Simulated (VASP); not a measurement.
# CuPd (R-3m) in VASP: relaxation of cell and atoms with PBEsol

Aim: the relaxation of cell and atoms of CuPd with PBEsol.

All numbers are computed with VASP 6.6.1; they aren't measurements. Logs are shortened: lines on timing, memory, paths and dates and some standing lists are left out, and cuts for length are marked.

## Step 1: The cell of the first run

Symmetry: R-3m, No. 166, trigonal system. Conventional cell: a = 2.709 Å, b = 2.709 Å, c = 12.657 Å, α = 90.00°, β = 90.00°, γ = 120.00°. Within 3.5 Å of Cu (site symmetry -3m) lie 6 Pd at 2.63 Å and 6 Cu at 2.71 Å. Within 3.5 Å of Pd (site symmetry -3m) lie 6 Cu at 2.63 Å and 6 Pd at 2.71 Å.

## Step 2: Relaxation of cell and atoms, PBEsol

The input, INCAR:

```
SYSTEM = CuPd
ALGO = Normal
EDIFF = 1E-7
EDIFFG = -0.005
ENCUT = 600
GGA = PS
IBRION = 2
ISIF = 3
ISMEAR = 0
LASPH = .TRUE.
LCHARG = .FALSE.
LREAL = .FALSE.
LWAVE = .FALSE.
NELM = 100
NSW = 100
PREC = Accurate
SIGMA = 0.1
```

The input, KPOINTS:

```
k-points
0
G
  18 18 18
  0 0 0
```

The input, POSCAR:

```
CuPd
1.0
    1.3545766024      0.7820651661      4.2189548006
   -1.3545766024      0.7820651661      4.2189548006
    0.0000000000     -1.5641303321      4.2189548006
Cu Pd
1 1
Direct
    0.0000000000      0.0000000000      0.0000000000
    0.5000000000      0.5000000000      0.5000000000
```

Potentials or basis: VASP PAW PBE potentials, release 64 (Cu, Pd).

Command:

```console
> cat potpaw_PBE.64/Cu/POTCAR potpaw_PBE.64/Pd/POTCAR > POTCAR
> mpirun -np 1 vasp_std > vasp.out
```

OUTCAR:

```text
SYSTEM = CuPd
   EDIFF = 1E-7
   EDIFFG = -0.005
   ENCUT = 600
   GGA = PS
   IBRION = 2
   ISIF = 3
   ISMEAR = 0
   LASPH = .TRUE.
   LREAL = .FALSE.
   NELM = 100
   NSW = 100
   PREC = Accurate

 ion  position               nearest neighbor table
   1  0.000  0.000  0.000-   2 2.63   2 2.63   2 2.63   2 2.63   2 2.63   2 2.63
   2  0.500  0.500  0.500-   1 2.63   1 2.63   1 2.63   1 2.63   1 2.63   1 2.63

  LATTYP: Found a trigonal (rhomboedric) cell.
 ALAT       =     4.4995647907
 COS(alpha) =     0.8187424457

  Lattice vectors:

 A1 = (   1.3545766024,   0.7820651661,   4.2189548006)
 A2 = (  -1.3545766024,   0.7820651661,   4.2189548006)
 A3 = (   0.0000000000,  -1.5641303321,   4.2189548006)

Analysis of symmetry for initial positions (statically):
=====================================================================
 Subroutine PRICEL returns:
 Original cell was already a primitive cell.

 Routine SETGRP: Setting up the symmetry group for a
 trigonal (rhombohedral) supercell.

 Subroutine GETGRP returns: Found 12 space group operations
 (whereof 12 operations were pure point group operations)
 out of a pool of 12 trial point group operations.

The static configuration has the point symmetry D_3d.

Analysis of symmetry for dynamics (positions and initial velocities):
=====================================================================
 Subroutine PRICEL returns:
 Original cell was already a primitive cell.

 Routine SETGRP: Setting up the symmetry group for a
 trigonal (rhombohedral) supercell.

 Subroutine GETGRP returns: Found 12 space group operations
 (whereof 12 operations were pure point group operations)
 out of a pool of 12 trial point group operations.

The dynamic configuration has the point symmetry D_3d.

 Subroutine INISYM returns: Found 12 space group operations
 (whereof 12 operations are pure point group operations),
 and found     1 'primitive' translations

----------------------------------------------------------------------------------------

                                     Primitive cell

  volume of cell :      26.8165

  direct lattice vectors                    reciprocal lattice vectors
     1.354576602  0.782065166  4.218954801     0.369119029  0.213110971  0.079008510
    -1.354576602  0.782065166  4.218954801    -0.369119029  0.213110971  0.079008510
     0.000000000 -1.564130332  4.218954801     0.000000000 -0.426221941  0.079008510

  length of vectors
     4.499564791  4.499564791  4.499564791     0.433482973  0.433482973  0.433482973

  position of ions in fractional coordinates (direct lattice)
     0.000000000  0.000000000  0.000000000
     0.500000000  0.500000000  0.500000000

  ion indices of the primitive-cell ions
   primitive index   ion index
                 1           1
                 2           2

----------------------------------------------------------------------------------------

 KPOINTS: k-points

Automatic generation of k-mesh.
 Grid dimensions read from file:
 generate k-points for:   18   18   18

 Generating k-lattice:

  Cartesian coordinates                     Fractional coordinates (reciprocal lattice)
     0.020506613  0.011839498  0.004389362     0.055555556 -0.000000000  0.000000000
    -0.020506613  0.011839498  0.004389362    -0.000000000  0.055555556  0.000000000
     0.000000000 -0.023678997  0.004389362     0.000000000  0.000000000  0.055555556

  Length of vectors
     0.024082387  0.024082387  0.024082387

  Shift w.r.t. Gamma in fractional coordinates (k-lattice)
     0.000000000  0.000000000  0.000000000

 Subroutine IBZKPT returns following result:
 ===========================================

 Found    580 irreducible k-points:

 Following reciprocal coordinates:
            Coordinates               Weight
  0.000000  0.000000  0.000000      1.000000
  0.055556  0.000000 -0.000000      6.000000
  0.111111  0.000000 -0.000000      6.000000
  0.166667 -0.000000 -0.000000      6.000000
  0.222222  0.000000  0.000000      6.000000
  0.277778 -0.000000  0.000000      6.000000
[... 16 lines left out ...]
 -0.277778  0.055556 -0.000000     12.000000
 -0.222222  0.055556  0.000000     12.000000
 [... further k-points ...]
   k-points           NKPTS =    580   k-points in BZ     NKDIM =    580   number of bands    NBANDS=     14
   number of dos      NEDOS =    301   number of ions     NIONS =      2
   total plane-waves  NPLWV =  46656
   dimension x,y,z NGX =    36 NGY =   36 NGZ =   36
   dimension x,y,z NGXF=    72 NGYF=   72 NGZF=   72
   ions per type =               1   1
   NGX,Y,Z   is equivalent  to a cutoff of  13.30, 13.30, 13.30 a.u.
   NGXF,Y,Z  is equivalent  to a cutoff of  26.60, 26.60, 26.60 a.u.
 SYSTEM =  CuPd
   PREC   = accura    normal or accurate (medium, high low for compatibility)
   ISTART =      0    job   : 0-new  1-cont  2-samecut
   ICHARG =      2    charge: 1-file 2-atom 10-const
   ISPIN  =      1    spin polarized calculation?
   LNONCOLLINEAR =      F non collinear calculations
   LSORBIT =      F    spin-orbit coupling
   LASPH  =      T    aspherical Exc in radial PAW
   ENCUT  =  600.0 eV  44.10 Ry    6.64 a.u.   8.99  8.99  8.99*2*pi/ulx,y,z
   NELM   =    100;   NELMIN=  2; NELMDL= -5     # of ELM steps
   EDIFF  = 0.1E-06   stopping-criterion for ELM
   LREAL  =      F    real-space projection
   EDIFFG = -.5E-02   stopping-criterion for IOM
   NSW    =    100    number of steps for IOM
   IBRION =      2    ionic relax: 0-MD 1-quasi-New 2-CG
   NFREE  =      1    steps in history (QN), initial steepest desc. (CG)
   ISIF   =      3    stress and relaxation
   ISYM   =      2    0-nonsym 1-usesym 2-fastsym
   POTIM  = 0.5000    time-step for ionic-motion
   TEBEG  =    0.0;   TEEND  =   0.0 temperature during run
   PSTRESS=    0.0 pullay stress
   NELECT =      21.0000    total number of electrons
   NUPDOWN=      -1.0000    fix difference up-down
   EMIN   =  10.00;   EMAX   =-10.00  energy-range for DOS
   EFERMI =   0.00;   METHOD = LEGACY
   ISMEAR =     0;   SIGMA  =   0.10  broadening in eV -4-tet -1-fermi 0-gaus
   EFERMI_NEDOS =   21; number of points for ismear=-14 and -15
   IALGO  =     38    algorithm
   IMIX   =      4    mixing-type and parameters
     AMIX     =   0.40;   BMIX     =  1.00
     AMIX_MAG =   1.60;   BMIX_MAG =  1.00
  volume/ion in A,a.u.               =      13.41        90.48
  Fermi-wavevector in a.u.,A,eV,Ry     =   1.508969  2.851538 30.980304  2.276988
  Thomas-Fermi vector in A             =   2.619353
   LORBIT       =      0    0 simple, 1 ext, 2 COOP (PROOUT), +10 PAW based schemes
   GGA     = PS    functional components
   LHFCALC =     F    Hartree Fock is set to
   AEXX    =    0.0000 exact exchange contribution
   IVDW    =     0    specifies the selected vdW correction
   LEPSILON=     F    determine dielectric tensor
   LRPA    =     F    only Hartree local field effects (RPA)
 conjugate gradient relaxation of ions
 non-spin polarized calculation
 Gauss-broadening in eV      SIGMA  =   0.10
  energy-cutoff  :      600.00
  volume of cell :       26.82
 maximum number of plane-waves:       932
   NGX = 17   NGY = 17   NGZ = 17

--------------------------------------- Ionic step        1  -------------------------------------------

 number of electron      21.0000004 magnetization

 Free energy of the ion-electron system (eV)
  ---------------------------------------------------
  ext. energy  EPLUGINS =         0.00000000
  ---------------------------------------------------
  free energy    TOTEN  =       -10.44121700 eV

  energy without entropy =      -10.43480905  energy(sigma->0) =      -10.43801303

------------------------ aborting loop because EDIFF is reached ----------------------------------------

  FORCE on cell =-STRESS in cart. coord.  units (eV):
  Direction    XX          YY          ZZ          XY          YZ          ZX
  --------------------------------------------------------------------------------------
  -------------------------------------------------------------------------------------
  Total       -0.6945876     -0.6945876     -0.5022637     -0.0000000     -0.0000000      0.0000000
  in kB      -41.4987482    -41.4987482    -30.0081883     -0.0000000     -0.0000000      0.0000000
  external PRESSURE =     -37.6685616 kB  Pullay stress =       0.0000000 kB
[... 237 lines left out ...]
  energy  without entropy=      -10.4422758231  energy(sigma->0) =      -10.44544596

--------------------------------------- Ionic step        8  -------------------------------------------

 number of electron      21.0000006 magnetization

 Free energy of the ion-electron system (eV)
  ---------------------------------------------------
  ext. energy  EPLUGINS =         0.00000000
  ---------------------------------------------------
  free energy    TOTEN  =       -10.44862282 eV

  energy without entropy =      -10.44228816  energy(sigma->0) =      -10.44545549

 E-fermi :   8.7211     XC(G=0): -13.2225

 val. band max:        8.7156328226   @ k =   0.5000   0.2778   0.1111
 cond. band min:       8.7232158552   @ k =   0.3889   0.1111   0.0000
 fundamental gap:      0.0075830326
 Fermi energy:         8.7211357009

 k-point     1 :       0.0000    0.0000    0.0000
  band No.  band energies     occupation
      1       0.4991      2.00000
      2       3.4404      2.00000
      3       5.6154      2.00000
      4       5.6154      2.00000
      5       6.1258      2.00000
      6       6.1258      2.00000
      7       6.2911      2.00000
      8       7.1566      2.00000
      9       7.1566      2.00000
     10       8.2855      2.00000
     11       8.2855      2.00000
     12       9.2134      0.00000
     13      15.2468      0.00000
     14      26.0714      0.00000
[... 375 lines left out ...]
 k-point    24 :      -0.2222    0.0556    0.0000
  band No.  band energies     occupation
      1       2.3519      2.00000
      2       4.3545      2.00000
      3       5.1167      2.00000
      4       5.3180      2.00000
      5       6.1988      2.00000
      6       6.2473      2.00000
      7       6.5007      2.00000
      8       6.7355      2.00000
      9       7.0549      2.00000
     10       7.6527      2.00000
     11       7.9619      2.00000
     12      13.2151      0.00000
     13      16.0663      0.00000
     14      20.2391      0.00000

 [... further k-points ...]

------------------------ aborting loop because EDIFF is reached ----------------------------------------

  FORCE on cell =-STRESS in cart. coord.  units (eV):
  Direction    XX          YY          ZZ          XY          YZ          ZX
  --------------------------------------------------------------------------------------
  -------------------------------------------------------------------------------------
  Total        0.0023684      0.0023684      0.0010982     -0.0000000      0.0000000      0.0000000
  in kB        0.1446169      0.1446169      0.0670593     -0.0000000      0.0000000      0.0000000
  external PRESSURE =       0.1187644 kB  Pullay stress =       0.0000000 kB
[... 17 lines left out ...]
  FREE ENERGIE OF THE ION-ELECTRON SYSTEM (eV)
  ---------------------------------------------------
  free  energy   TOTEN  =       -10.4486228173 eV

  energy  without entropy=      -10.4422881568  energy(sigma->0) =      -10.44545549

 reached required accuracy - stopping structural energy minimisation
```

It took 17 min on 1 thread of Intel Xeon 6975P-C (Granite Rapids), shared host; peak memory 0.5 GiB.

Results:

- Free energy: -10.4486 eV
- Relaxed volume: 13.12 Å³/atom
- Relaxed cell: a = 4.486 Å, b = 4.486 Å, c = 4.486 Å, α = 34.80°, β = 34.80°, γ = 34.80°
- Space group after relaxing (to 0.1 Å): R-3m (No. 166)
- Energy gained by relaxing: 3.7 meV/atom
- Ionic steps: 8
- Pressure after relaxing: 0.0 GPa
- Band gap on the k mesh: zero (an odd number of electrons rules out a gap without spin polarisation)

The path:
```tsv
step	energy change (eV)	largest force (eV/Å)	pressure (GPa)	volume (Å³)
1	0.0000	0.0000	-3.77	26.82
2	0.0018	0.0000	4.82	25.61
3	-0.0071	0.0000	0.02	26.24
4	-0.0071	0.0000	0.13	26.22
5	-0.0074	0.0000	0.12	26.23
6	-0.0074	0.0000	0.10	26.23
7	-0.0074	0.0000	-0.11	26.26
8	-0.0074	0.0000	0.01	26.24
```

Final structure:
```cif
data_structure
_symmetry_space_group_name_H-M 'P 1'
_symmetry_Int_Tables_number 1
_cell_length_a 4.4859
_cell_length_b 4.4859
_cell_length_c 4.4859
_cell_angle_alpha 34.797
_cell_angle_beta 34.797
_cell_angle_gamma 34.797
_cell_volume 26.24
loop_
_atom_site_label
_atom_site_type_symbol
_atom_site_fract_x
_atom_site_fract_y
_atom_site_fract_z
_atom_site_occupancy
Cu1 Cu 0.00000 0.00000 0.00000 1
Pd1 Pd 0.50000 0.50000 0.50000 1
```

Levels at points of the mesh, in eV from the Fermi level:
| k point | band 8 | band 9 | band 10 | band 11 | band 12 | band 13 | band 14 |
| --- | --- | --- | --- | --- | --- | --- | --- |
| (0.00, 0.00, 0.00) | -1.56 | -1.56 | -0.44 | -0.44 | 0.49 | 6.53 | 17.35 |
| (0.50, 0.00, 0.00) | -1.71 | -1.22 | 0.15 | 1.60 | 3.25 | 7.37 | 9.65 |
| (0.50, 0.50, 0.00) | -0.48 | -0.23 | -0.10 | 0.18 | 2.64 | 5.58 | 9.58 |
| (0.50, 0.50, 0.50) | -2.27 | -1.71 | -1.71 | -1.06 | -1.06 | 13.46 | 16.06 |

Caveat: the PAW data sets were made with another functional, which shifts forces and pressure a little.
